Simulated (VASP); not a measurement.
# YTe (Fm-3m) in VASP: notebook

YTe is run at these levels: PBEsol; tasks: electric field gradients.

All numbers are computed with VASP 6.6.1; they aren't measurements. Logs are shortened: lines on timing, memory, paths and dates and some standing lists are left out, and cuts for length are marked.

**1. The cell of the first run**

Symmetry: Fm-3m, No. 225, cubic system. The conventional cell has a = 6.115 Å, b = 6.115 Å, c = 6.115 Å, α = 90.00°, β = 90.00°, γ = 90.00°. Y (site symmetry m-3m) has 6 Te at 3.06 Å within 4.0 Å. Te (site symmetry m-3m) has 6 Y at 3.06 Å within 4.0 Å.

**2. Electric field gradients, PBEsol (28.59 Å³/atom)**

Contents of INCAR:

```
PREC = Accurate
ENCUT = 520
EDIFF = 1E-8
ISMEAR = -1
SIGMA = 0.05
LREAL = F
LASPH = T
NELM = 60
ALGO = Normal
ISIF = 2
LWAVE = F
LCHARG = F
GGA = PS
LEFG = T
NBANDS = 16
```

Contents of KPOINTS:

```
regular mesh
0
Gamma
  12 12 12
```

Contents of POSCAR:

```
YTe
1.0
    0.0000000000      3.0576246591      3.0576246591
    3.0576246591      0.0000000000      3.0576246591
    3.0576246591      3.0576246591      0.0000000000
Y Te
1 1
Direct
    0.0000000000      0.0000000000      0.0000000000
    0.5000000000      0.5000000000      0.5000000000
```

Potentials or basis: VASP PAW PBE potentials, release 64 (Y_sv, Te).

Run with:

```sh
> cat potpaw_PBE.64/Y_sv/POTCAR potpaw_PBE.64/Te/POTCAR > POTCAR
> mpirun -np 1 vasp_std > vasp.out
```

OUTCAR:

```text
PREC = Accurate
   ENCUT = 520
   EDIFF = 1E-8
   ISMEAR = -1
   LREAL = F
   LASPH = T
   NELM = 60
   ISIF = 2
   GGA = PS

 ion  position               nearest neighbor table
   1  0.000  0.000  0.000-   2 3.06   2 3.06   2 3.06   2 3.06   2 3.06   2 3.06
   2  0.500  0.500  0.500-   1 3.06   1 3.06   1 3.06   1 3.06   1 3.06   1 3.06

  LATTYP: Found a face centered cubic cell.
 ALAT       =     6.1152493182

  Lattice vectors:

 A1 = (   0.0000000000,   3.0576246591,   3.0576246591)
 A2 = (   3.0576246591,   0.0000000000,   3.0576246591)
 A3 = (   3.0576246591,   3.0576246591,   0.0000000000)

Analysis of symmetry for initial positions (statically):
=====================================================================
 Subroutine PRICEL returns:
 Original cell was already a primitive cell.

 Routine SETGRP: Setting up the symmetry group for a
 face centered cubic supercell.

 Subroutine GETGRP returns: Found 48 space group operations
 (whereof 48 operations were pure point group operations)
 out of a pool of 48 trial point group operations.

The static configuration has the point symmetry O_h .

Analysis of symmetry for dynamics (positions and initial velocities):
=====================================================================
 Subroutine PRICEL returns:
 Original cell was already a primitive cell.

 Routine SETGRP: Setting up the symmetry group for a
 face centered cubic supercell.

 Subroutine GETGRP returns: Found 48 space group operations
 (whereof 48 operations were pure point group operations)
 out of a pool of 48 trial point group operations.

The dynamic configuration has the point symmetry O_h .

 Subroutine INISYM returns: Found 48 space group operations
 (whereof 48 operations are pure point group operations),
 and found     1 'primitive' translations

----------------------------------------------------------------------------------------

                                     Primitive cell

  volume of cell :      57.1719

  direct lattice vectors                    reciprocal lattice vectors
     0.000000000  3.057624659  3.057624659    -0.163525630  0.163525630  0.163525630
     3.057624659  0.000000000  3.057624659     0.163525630 -0.163525630  0.163525630
     3.057624659  3.057624659  0.000000000     0.163525630  0.163525630 -0.163525630

  length of vectors
     4.324134262  4.324134262  4.324134262     0.283234700  0.283234700  0.283234700

  position of ions in fractional coordinates (direct lattice)
     0.000000000  0.000000000  0.000000000
     0.500000000  0.500000000  0.500000000

  ion indices of the primitive-cell ions
   primitive index   ion index
                 1           1
                 2           2

----------------------------------------------------------------------------------------

 KPOINTS: regular mesh

Automatic generation of k-mesh.
 Grid dimensions read from file:
 generate k-points for:   12   12   12

 Generating k-lattice:

  Cartesian coordinates                     Fractional coordinates (reciprocal lattice)
    -0.013627136  0.013627136  0.013627136     0.083333333  0.000000000  0.000000000
     0.013627136 -0.013627136  0.013627136     0.000000000  0.083333333  0.000000000
     0.013627136  0.013627136 -0.013627136     0.000000000  0.000000000  0.083333333

  Length of vectors
     0.023602892  0.023602892  0.023602892

  Shift w.r.t. Gamma in fractional coordinates (k-lattice)
     0.000000000  0.000000000  0.000000000

 Subroutine IBZKPT returns following result:
 ===========================================

 Found     72 irreducible k-points:

 Following reciprocal coordinates:
            Coordinates               Weight
  0.000000  0.000000  0.000000      1.000000
  0.083333  0.000000  0.000000      8.000000
  0.166667  0.000000  0.000000      8.000000
  0.250000  0.000000  0.000000      8.000000
  0.333333  0.000000  0.000000      8.000000
  0.416667  0.000000  0.000000      8.000000
[... 16 lines left out ...]
  0.500000  0.166667  0.000000     24.000000
 -0.416667  0.166667  0.000000     24.000000
 [... further k-points ...]
   k-points           NKPTS =     72   k-points in BZ     NKDIM =     72   number of bands    NBANDS=     16
   number of dos      NEDOS =    301   number of ions     NIONS =      2
   total plane-waves  NPLWV =  32768
   dimension x,y,z NGX =    32 NGY =   32 NGZ =   32
   dimension x,y,z NGXF=    64 NGYF=   64 NGZF=   64
   ions per type =               1   1
   NGX,Y,Z   is equivalent  to a cutoff of  12.30, 12.30, 12.30 a.u.
   NGXF,Y,Z  is equivalent  to a cutoff of  24.61, 24.61, 24.61 a.u.
 SYSTEM =  unknown system
   PREC   = accura    normal or accurate (medium, high low for compatibility)
   ISTART =      0    job   : 0-new  1-cont  2-samecut
   ICHARG =      2    charge: 1-file 2-atom 10-const
   ISPIN  =      1    spin polarized calculation?
   LNONCOLLINEAR =      F non collinear calculations
   LSORBIT =      F    spin-orbit coupling
   LASPH  =      T    aspherical Exc in radial PAW
   ENCUT  =  520.0 eV  38.22 Ry    6.18 a.u.   8.04  8.04  8.04*2*pi/ulx,y,z
   NELM   =     60;   NELMIN=  2; NELMDL= -5     # of ELM steps
   EDIFF  = 0.1E-07   stopping-criterion for ELM
   LREAL  =      F    real-space projection
   EDIFFG = 0.1E-06   stopping-criterion for IOM
   NSW    =      0    number of steps for IOM
   IBRION =     -1    ionic relax: 0-MD 1-quasi-New 2-CG
   NFREE  =      0    steps in history (QN), initial steepest desc. (CG)
   ISIF   =      2    stress and relaxation
   ISYM   =      2    0-nonsym 1-usesym 2-fastsym
   POTIM  = 0.5000    time-step for ionic-motion
   TEBEG  =    0.0;   TEEND  =   0.0 temperature during run
   PSTRESS=    0.0 pullay stress
   NELECT =      17.0000    total number of electrons
   NUPDOWN=      -1.0000    fix difference up-down
   EMIN   =  10.00;   EMAX   =-10.00  energy-range for DOS
   EFERMI =   0.00;   METHOD = LEGACY
   ISMEAR =    -1;   SIGMA  =   0.05  broadening in eV -4-tet -1-fermi 0-gaus
   EFERMI_NEDOS =   21; number of points for ismear=-14 and -15
   IALGO  =     38    algorithm
   IMIX   =      4    mixing-type and parameters
     AMIX     =   0.40;   BMIX     =  1.00
     AMIX_MAG =   1.60;   BMIX_MAG =  1.00
  volume/ion in A,a.u.               =      28.59       192.91
  Fermi-wavevector in a.u.,A,eV,Ry     =   1.092690  2.064885 16.244968  1.193971
  Thomas-Fermi vector in A             =   2.228961
   LORBIT       =      0    0 simple, 1 ext, 2 COOP (PROOUT), +10 PAW based schemes
   GGA     = PS    functional components
   LHFCALC =     F    Hartree Fock is set to
   AEXX    =    0.0000 exact exchange contribution
   IVDW    =     0    specifies the selected vdW correction
   LEPSILON=     F    determine dielectric tensor
   LRPA    =     F    only Hartree local field effects (RPA)
 non-spin polarized calculation
  energy-cutoff  :      520.00
  volume of cell :       57.17
 maximum number of plane-waves:      1572
   NGX = 17   NGY = 17   NGZ = 17

 number of electron      17.0000001 magnetization

 Free energy of the ion-electron system (eV)
  ---------------------------------------------------
  ext. energy  EPLUGINS =         0.00000000
  ---------------------------------------------------
  free energy    TOTEN  =       -13.09502823 eV

  energy without entropy =      -13.08808697  energy(sigma->0) =      -13.09155760

 E-fermi :   6.8064     XC(G=0):  -9.9982

 val. band max:        6.7228266359   @ k =   0.5000   0.2500   0.0833
 cond. band min:       6.8123488586   @ k =   0.1667   0.0000   0.0000
 fundamental gap:      0.0895222227
 Fermi energy:         6.8064493360

 k-point     1 :       0.0000    0.0000    0.0000
  band No.  band energies     occupation
      1     -36.9149      2.00000
      2     -16.9289      2.00000
      3     -16.9289      2.00000
      4     -16.9289      2.00000
      5      -6.4306      2.00000
      6       4.6010      2.00000
[... 8 lines left out ...]
     15      12.0004      0.00000
     16      17.0623      0.00000

 k-point     2 :       0.0833    0.0000    0.0000
  band No.  band energies     occupation
      1     -36.9145      2.00000
      2     -16.9384      2.00000
      3     -16.9293      2.00000
      4     -16.9293      2.00000
      5      -6.3684      2.00000
      6       4.0670      2.00000
[... 8 lines left out ...]
     15      12.2405      0.00000
     16      15.8195      0.00000
[... 387 lines left out ...]
      5      -5.3898      2.00000
      6       0.8822      2.00000
[... 8 lines left out ...]
     15      12.3358      0.00000
     16      13.2290      0.00000

 k-point    24 :      -0.4167    0.1667    0.0000
  band No.  band energies     occupation
      1     -36.9078      2.00000
      2     -17.0503      2.00000
      3     -16.9584      2.00000
      4     -16.9397      2.00000
      5      -5.3547      2.00000
      6       0.8099      2.00000
[... 8 lines left out ...]
     15      12.8262      0.00000
     16      13.1826      0.00000

 [... further k-points ...]
[... 5 lines left out ...]
  --------------------------------------------------------------------------------------
  -------------------------------------------------------------------------------------
  Total       -0.3961703     -0.3961703     -0.3961703     -0.0000000      0.0000000      0.0000000
  in kB      -11.1022240    -11.1022240    -11.1022240     -0.0000000      0.0000000      0.0000000
  external PRESSURE =     -11.1022240 kB  Pullay stress =       0.0000000 kB

 VOLUME and BASIS-vectors are now :
 -----------------------------------------------------------------------------
  energy-cutoff  :      520.00
  volume of cell :       57.17
      direct lattice vectors                 reciprocal lattice vectors
     0.000000000  3.057624659  3.057624659    -0.163525630  0.163525630  0.163525630
     3.057624659  0.000000000  3.057624659     0.163525630 -0.163525630  0.163525630
     3.057624659  3.057624659  0.000000000     0.163525630  0.163525630 -0.163525630

 POSITION                                       TOTAL-FORCE (eV/Angst)
 -----------------------------------------------------------------------------------
      0.00000      0.00000      0.00000        -0.000000     -0.000000     -0.000000
      3.05762      3.05762      3.05762         0.000000      0.000000      0.000000
 -----------------------------------------------------------------------------------
    total drift:                                0.000000     -0.000000     -0.000000

  FREE ENERGIE OF THE ION-ELECTRON SYSTEM (eV)
  ---------------------------------------------------
  free  energy   TOTEN  =       -13.0950282272 eV

  energy  without entropy=      -13.0880869714  energy(sigma->0) =      -13.09155760

 Electric field gradients (V/A^2)
---------------------------------------------------------------------
 ion       V_xx      V_yy      V_zz      V_xy      V_xz      V_yz
---------------------------------------------------------------------
   1      -0.000    -0.000    -0.000     0.000     0.000     0.000
   2      -0.000    -0.000    -0.000     0.000     0.000     0.000
---------------------------------------------------------------------

 Electric field gradients after diagonalization (V/A^2)
 (convention: |V_zz| > |V_xx| > |V_yy|)
----------------------------------------------------------------------
 ion       V_xx      V_yy      V_zz     asymmetry (V_yy - V_xx)/ V_zz
----------------------------------------------------------------------
   1      -0.000    -0.000     0.000       0.000
   2      -0.000    -0.000     0.000       0.000
----------------------------------------------------------------------

           NMR quadrupolar parameters

 Cq : quadrupolar parameter    Cq=e*Q*V_zz/h
 eta: asymmetry parameters     (V_yy - V_xx)/ V_zz
 Q  : nuclear electric quadrupole moment in mb (millibarn)
----------------------------------------------------------------------
 ion       Cq(MHz)       eta       Q (mb)
----------------------------------------------------------------------
   1       0.000       0.000       1.000
   2       0.000       0.000       1.000
----------------------------------------------------------------------
```

It took 1.8 min on 1 thread of Intel Xeon 8259CL, shared host; peak memory 0.24 GiB.

What came out:

- Free energy: -13.0950 eV
- Pressure: -1.1 GPa
- Band gap on the k mesh: zero (an odd number of electrons rules out a gap without spin polarisation)
- Largest electric field gradient by atom: under 0.05 V/Å² on every atom

Levels at points of the mesh, in eV from the Fermi level:
```csv
k point,band 7,band 8,band 9,band 10,band 11,band 12
"(0.00, 0.00, 0.00)",-2.21,-2.21,-0.28,-0.28,-0.28,0.32
"(0.50, 0.00, 0.00)",-4.15,-4.15,1.52,1.75,1.75,1.88
"(0.50, 0.50, 0.00)",-3.34,-3.34,-1.93,1.24,1.40,2.52
```

Caveat: the PAW data sets were made with another functional, which shifts forces and pressure a little; spin-orbit coupling is left out, which moves the levels of the heavy elements.

(Part 1 of 3 ends here.)

The gap in the log of VASP goes by the Fermi energy; the results here count the filled bands.